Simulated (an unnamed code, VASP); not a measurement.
# BeSe: VASP beside the unnamed code, part 2 of 2

Wanted: the spread between two codes on one cell, functional and k mesh.  The cell comes out of the VASP series on this material, whose earlier steps may have relaxed, scaled or displaced it; both programs get it as it stands.

VASP 6.6.1 and the unnamed code.

So far. Step 3 (unnamed code: single point, LDA): The run ends at a pressure of 0.58 GPa. Step 6 (VASP: single point, LDA, spin-orbit coupling): The run ends at a pressure of 0.87 GPa.

## Step 7: unnamed code: single point, LDA, spin-orbit coupling

Level of this step: the unnamed code beside VASP: Kohn-Sham DFT, plane waves, LDA, spin-orbit coupling (unnamed code).

The same cell, functional (in two slightly different forms), mesh and smearing now go to the unnamed code, which takes its cutoff from its data sets.

The cell comes out of the VASP series on this material, whose earlier steps may have relaxed, scaled or displaced it; both programs get it as it stands.

Contents of input.yaml:

```yaml
crystal:
  lattice:
    - [0.0, 2.535, 2.535]
    - [2.535, 0.0, 2.535]
    - [2.535, 2.535, 0.0]
  atoms:
    - { symbol: Be, position: [0.0, 0.0, 0.0] }
    - { symbol: Se, position: [0.25, 0.25, 0.25] }
hamiltonian:
  xc: lda
  pseudopotentials: { kind: paw_fr }
magnetization:
  noncollinear: true
  spin_orbit: true
kpoints:
  mp_grid: { grid: [10, 10, 10] }
scf:
  occupations: { method: gaussian, width: 0.02 }
  n_extra_bands: 8
output:
  forces: true
  stress: true
  eigenvalues: true
```

Launch:

```
$ dft run input.yaml --threads 2 --pin off --max-ram 4608MiB --backend cpu --events-out ev --progress --plain --runs-dir out
```

Numbers of over 12 decimals in the logs are rounded to 6 here.

The program printed:

```text
[...]
non-collinear run that drives no moment, with spin-orbit: no starting moment large enough to seed its density (crystal.atoms[].spin), no starting occupations that ask for one, no magnetisation constraint and no magnetic field, so the semilocal B_xc is pinned to zero
Crystal: 2 atoms, lattice volume = 32.581 Å³
Basis set: ecut = 420 eV, 609 PW (Γ)
[...]
k-point 1: bands = [... 14 lower, 7.0541, 7.0541, 7.3009, 7.3011, 11.8955, 11.8955, 12.4939, 12.4939, ... 4 higher]
  k-point 2: bands = [... 14 lower, 6.6852, 6.6852, 6.9532, 6.9535, 11.8596, 11.8596, 12.9852, 12.9852, ... 4 higher]
  k-point 46: bands = [... 14 lower, 3.3760, 3.4917, 3.8441, 3.8560, 12.5285, 12.5297, 13.8470, 13.8775, ... 4 higher]
[key lines of the parts left out:]
SCF converged after 7 iterations
Magnetization: |M| = 0.0000 μB,  M = (+0.0000, +0.0000, +0.0000) μB
Free energy (F): -5473.286486 eV
Fermi energy:    8.577374 eV
P = ⅓ Tr σ = 0.5821 GPa (5.821 kbar)
```

Wall time 7.8 s (2 threads of Arm Neoverse N1, shared host); peak memory 0.4 GiB; 14 s of CPU time.

The run ends at a pressure of 0.58 GPa.

## Step 8: Differences

What differs besides the data sets and the points named for the pairs above, as far as they apply: spin-orbit coupling enters by fully relativistic files in the unnamed code and inside the spheres in VASP; the data sets hold 18 valence electrons in the unnamed code (fully relativistic PAW (standard-fr) files) and 8 in VASP. Total energies have different zeros and are not compared.

The two programs side by side:

```tsv
quantity	unnamed code	VASP	difference
pressure (GPa)	0.58	0.87	-0.29
gap on the k mesh (eV)	2.238	2.227	+0.010
```

## Step 9: unnamed code: band structure, LDA

The same path points are solved in both programs, so levels can be compared one by one. The cell compared in this pair holds 32.42 Å³, against 32.58 Å³ for the pair before.

The cell comes out of the VASP series on this material, whose earlier steps may have relaxed, scaled or displaced it; both programs get it as it stands.

Contents of input.yaml:

```yaml
crystal:
  lattice:
    - [0.0, 2.535, 2.535]
    - [2.522325, 0.0, 2.535]
    - [2.522325, 2.535, 0.0]
  atoms:
    - { symbol: Be, position: [0.0, 0.0, 0.0] }
    - { symbol: Se, position: [0.25, 0.25, 0.25] }
hamiltonian:
  xc: lda
  pseudopotentials: { kind: paw }
kpoints:
  mp_grid: { grid: [10, 10, 10] }
  band_path:
    path:
      - [0.0, 0.0, 0.0]
      - [0.2, 0.0, 0.2]
      - [0.4, 0.0, 0.4]
      - [0.53367, 0.03367, 0.5]
      - [0.63468, 0.13468, 0.5]
      - [0.73568, 0.23568, 0.5]
      - [0.75252, 0.28552, 0.467]
      - [0.75252, 0.33501, 0.41751]
      - [0.75252, 0.37626, 0.37626]
      - [0.45151, 0.22576, 0.22576]
      - [0.1505, 0.07525, 0.07525]
      - [0.0, -0.06667, -0.06667]
      - [0.0, -0.26667, -0.26667]
      - [0.0, -0.46667, -0.46667]
      - [0.0, -0.5, -0.5]
      - [0.06599, -0.467, -0.467]
      - [0.16499, -0.41751, -0.41751]
      - [0.24748, -0.37626, -0.37626]
      - [0.34849, -0.22576, -0.22576]
      - [0.4495, -0.07525, -0.07525]
      - [0.5, -0.03333, 0.03333]
      - [0.5, -0.13333, 0.13333]
      - [0.5, -0.23333, 0.23333]
      - [0.43266, -0.31667, 0.11599]
      - [0.33165, -0.41667, -0.08501]
      - [0.24748, -0.5, -0.25252]
      - [0.14849, -0.5, -0.35151]
      - [0.0495, -0.5, -0.4505]
      - [0.5, -0.03333, 0.46667]
      - [0.5, -0.13333, 0.36667]
      - [0.5, -0.25, 0.25]
    npoints: 1
scf:
  occupations: { method: gaussian, width: 0.02 }
  n_extra_bands: 7
output:
  forces: true
  stress: true
  eigenvalues: true
```

The program printed:

```text
[...]
Crystal: 2 atoms, lattice volume = 32.418 Å³
Basis set: ecut = 420 eV, 609 PW (Γ)
Bands: 16, of which v1, the nominal top of the filled ones, is band 9 counted from 1 (8 counted from 0)
Symmetry: 8 space group operations
[...]
k-points: 102 of 1000 (time reversal used)
[...]
k-point 0: bands = [... 5 lower, -6.7826, 7.3679, 7.3679, 7.3960, 11.9010, 12.3198, 12.3298, 12.3298, ... 3 higher]
  k-point 1: bands = [... 5 lower, -6.6772, 6.4083, 7.2123, 7.2349, 11.9812, 12.5746, 12.5805, 13.2420, ... 3 higher]
  k-point 2: bands = [... 5 lower, -6.3776, 4.6524, 6.8669, 6.8976, 11.9425, 13.0766, 13.0801, 15.0572, ... 3 higher]
  k-point 101: bands = [... 5 lower, -4.8007, 2.6409, 3.4927, 3.8734, 12.6390, 13.9728, 15.5530, 16.5164, ... 3 higher]
[key lines of the parts left out:]
SCF converged after 6 iterations
Free energy (F): -5473.135111 eV
Fermi energy:    8.562469 eV
P = ⅓ Tr σ = 1.0132 GPa (10.132 kbar)
```

The job ended after 5.7 s (2 threads; peak memory 0.33 GiB).

## Step 10: VASP: band structure, LDA

The same cell, functional (in two slightly different forms), mesh and smearing now go to VASP, with its own data sets and cutoff.

Contents of INCAR:

```
SYSTEM = BeSe
PREC = Accurate
ENCUT = 400
EDIFF = 1E-06
NELM = 100
ISMEAR = 0
SIGMA = 0.02
LREAL = .FALSE.
ALGO = Normal
GGA = CA
NBANDS = 16
LORBIT = 11
LWAVE = .FALSE.
LCHARG = .FALSE.
KPAR = 4
ISIF = 2
```

Contents of POSCAR:

```
BeSe
1.0
    0.0000000000      2.5350000000      2.5350000000
    2.5223250000      0.0000000000      2.5350000000
    2.5223250000      2.5350000000      0.0000000000
Be Se
1 1
Direct
    0.0000000000      0.0000000000      0.0000000000
    0.2500000000      0.2500000000      0.2500000000
```

Contents of KPOINTS:

```
Automatic mesh
0
Gamma
10 10 10
0 0 0
```

Contents of KPOINTS_OPT:

```
Line mode
16
Line-mode
Reciprocal
  0.00000000   0.00000000   0.00000000 GAMMA
  0.50000000   0.00000000   0.50000000 X

  0.50000000   0.00000000   0.50000000 X
  0.75251888   0.25251888   0.50000000 Y

  0.75251888   0.25251888   0.50000000 Y
  0.75251888   0.37625944   0.37625944 S

  0.75251888   0.37625944   0.37625944 S
  0.00000000   0.00000000   0.00000000 GAMMA

  0.00000000   0.00000000   0.00000000 GAMMA
  0.00000000  -0.50000000  -0.50000000 Z

  0.00000000  -0.50000000  -0.50000000 Z
  0.24748112  -0.37625944  -0.37625944 S1

  0.24748112  -0.37625944  -0.37625944 S1
  0.50000000   0.00000000   0.00000000 N

  0.50000000   0.00000000   0.00000000 N
  0.50000000  -0.25000000   0.25000000 P

  0.50000000  -0.25000000   0.25000000 P
  0.24748112  -0.50000000  -0.25251888 Y1

  0.24748112  -0.50000000  -0.25251888 Y1
  0.00000000  -0.50000000  -0.50000000 Z

  0.50000000   0.00000000   0.50000000 X
  0.50000000  -0.25000000   0.25000000 P
```

PAW data sets: Be and Se (LDA family, release 64).

Launch:

```
$ mpirun -np 4 vasp_std
```

The program printed:

```text
[... set-up lines as in an earlier step ...]
 entering main loop
       N       E                     dE             d eps       ncg     rms          rms(c)
DAV:   1     0.156366001981E+02    0.15637E+02   -0.30377E+03  3280   0.346E+02
DAV:   2    -0.937934482969E+01   -0.25016E+02   -0.23948E+02  4392   0.793E+01
DAV:   3    -0.102200055167E+02   -0.84066E+00   -0.83987E+00  4000   0.135E+01
DAV:   4    -0.102222146318E+02   -0.22091E-02   -0.22091E-02  4184   0.801E-01
[...]
DAV:   8    -0.100073136982E+02   -0.22571E-03   -0.35298E-03  3616   0.267E-01    0.253E-02
DAV:   9    -0.100073142370E+02   -0.53885E-06   -0.19137E-05  4592   0.232E-02    0.199E-02
DAV:  10    -0.100073148648E+02   -0.62773E-06   -0.38603E-06  3808   0.759E-03
   1 F= -.10007315E+02 E0= -.10007315E+02  d E =-.210318E-24
 Start KPOINTS_OPT (optional k-point list driver)
k-point batch [1-102\176]
       N       E                     dE             ncg
DAV:   1     0.127094130210E+04   -0.22065E+05     3264
DAV:   2    -0.124497314265E+04   -0.25159E+04     4392
DAV:   3    -0.132903509634E+04   -0.84062E+02     3992
DAV:   4    -0.132924295554E+04   -0.20786E+00     4256
DAV:   5    -0.132924348761E+04   -0.53207E-03     4032
DAV:   6    -0.132924348994E+04   -0.23300E-05     3736
DAV:   7    -0.132924349001E+04   -0.71495E-07     3344
k-point batch [103-176\176]
       N       E                     dE             ncg
DAV:   1     0.856982216984E+04   -0.20762E+05     2376
DAV:   2     0.679712995502E+04   -0.17727E+04     3176
DAV:   3     0.674250631309E+04   -0.54624E+02     3080
DAV:   4     0.674235984324E+04   -0.14647E+00     3048
DAV:   5     0.674235944830E+04   -0.39494E-03     3088
DAV:   6     0.674235944653E+04   -0.17738E-05     2584
DAV:   7     0.674235944646E+04   -0.70640E-07     2576
```

Parts of OUTCAR (step 10):

```text
  Total        0.3114646      0.2290507      0.2290507      0.0000000      0.0000000     -0.0000000
  in kB       15.3933203     11.3202309     11.3202309      0.0000000      0.0000000     -0.0000000
  external PRESSURE =      12.6779273 kB  Pullay stress =       0.0000000 kB

 POSITION                                       TOTAL-FORCE (eV/Angst)
 -----------------------------------------------------------------------------------
      0.00000      0.00000      0.00000         0.000000      0.000000      0.000000
      1.26116      1.26750      1.26750        -0.000000     -0.000000     -0.000000
 -----------------------------------------------------------------------------------
    total drift:                               -0.000000     -0.000000     -0.000000

  FREE ENERGIE OF THE ION-ELECTRON SYSTEM (eV)
  ---------------------------------------------------
  free  energy   TOTEN  =       -10.0073148648 eV

  energy  without entropy=      -10.0073148648  energy(sigma->0) =      -10.00731486

[... 3 further parts left out ...]
[key lines of the parts left out:]
E-fermi :   3.9518
```

The run ends at a pressure of 1.27 GPa.

## Step 11: Comparison

The two programs side by side:

```tsv
quantity	unnamed code	VASP	difference
pressure (GPa)	1.01	1.27	-0.25
gap over the path points (eV)	2.333	2.321	+0.012
```

Levels at points of the path, from each program's valence-band top (eV; 3 filled, then empty):

```tsv
k (reciprocal lattice)	unnamed code	VASP
0.000 0.000 0.000	-0.03 -0.03 0.00 4.50 4.92 4.93	-0.03 -0.03 0.00 4.54 4.91 4.92
0.200 0.000 0.200	-2.32 -1.36 -1.35 3.95 6.27 7.14	-2.32 -1.36 -1.35 3.94 6.27 7.13
0.400 0.000 0.400	-4.90 -2.67 -2.66 2.64 4.38 10.86	-4.91 -2.68 -2.67 2.62 4.35 10.85
0.534 0.034 0.500	-5.33 -2.89 -2.88 2.47 4.22 11.81	-5.34 -2.90 -2.89 2.46 4.20 11.80
0.635 0.135 0.500	-5.07 -3.43 -3.29 3.82 5.35 9.83	-5.08 -3.44 -3.29 3.81 5.33 9.83
0.736 0.236 0.500	-4.61 -4.09 -3.57 5.94 7.15 7.24	-4.62 -4.10 -3.58 5.93 7.12 7.23
0.753 0.286 0.467	-4.66 -4.15 -3.36 5.33 6.96 7.78	-4.67 -4.16 -3.37 5.32 6.94 7.77
0.753 0.335 0.418	-4.82 -4.29 -2.70 3.99 6.78 9.09	-4.83 -4.30 -2.71 3.97 6.75 9.08
0.753 0.376 0.376	-4.86 -4.33 -2.43 3.54 6.72 9.88	-4.87 -4.34 -2.44 3.52 6.71 9.86
0.452 0.226 0.226	-4.44 -2.97 -1.05 5.20 6.70 7.14	-4.45 -2.98 -1.05 5.18 6.68 7.13
```

Among the levels compared (up to four filled and three empty ones at each point), filled levels agree within 12 meV and empty ones within 31 meV.

## Step 12: Results

| Property | Result |
| --- | --- |
| difference in gap on the k mesh (single point, LDA) | 0.011 eV |
| difference in gap on the k mesh (single point, LDA, spin-orbit coupling) | 0.010 eV |
| difference in gap over the path points (band structure, LDA) | 0.012 eV |

What this shows: The difference in gap over the path points is 0.012 eV (band structure, LDA), within the 0.08 eV picked in this series as the mark of a large difference. For single point, LDA: no further run halves the difference in gap on the k mesh; only the unnamed code's side was varied. The all-electron run, which needs no data set, lies 0.011 eV from VASP and 3.5e-4 eV from the unnamed code's PAW result, so it sides with the unnamed code. 2 further runs on this material are not shown. Differences of this kind measure data sets and numerical settings, not the functional's error against experiment.

[Lines on the potential files, build, host, timing and source positions are cut from VASP's logs without a mark.]

[Logs are printed without paths, hosts, clocks, repeated set-up lines and the standing remarks that a program may print on its own settings, such as how far it seeks lower states.]

[Hosts, paths, dates, database ids (printed as entryN), source tags and the programs' standing remarks are cut or masked in the printed files.]
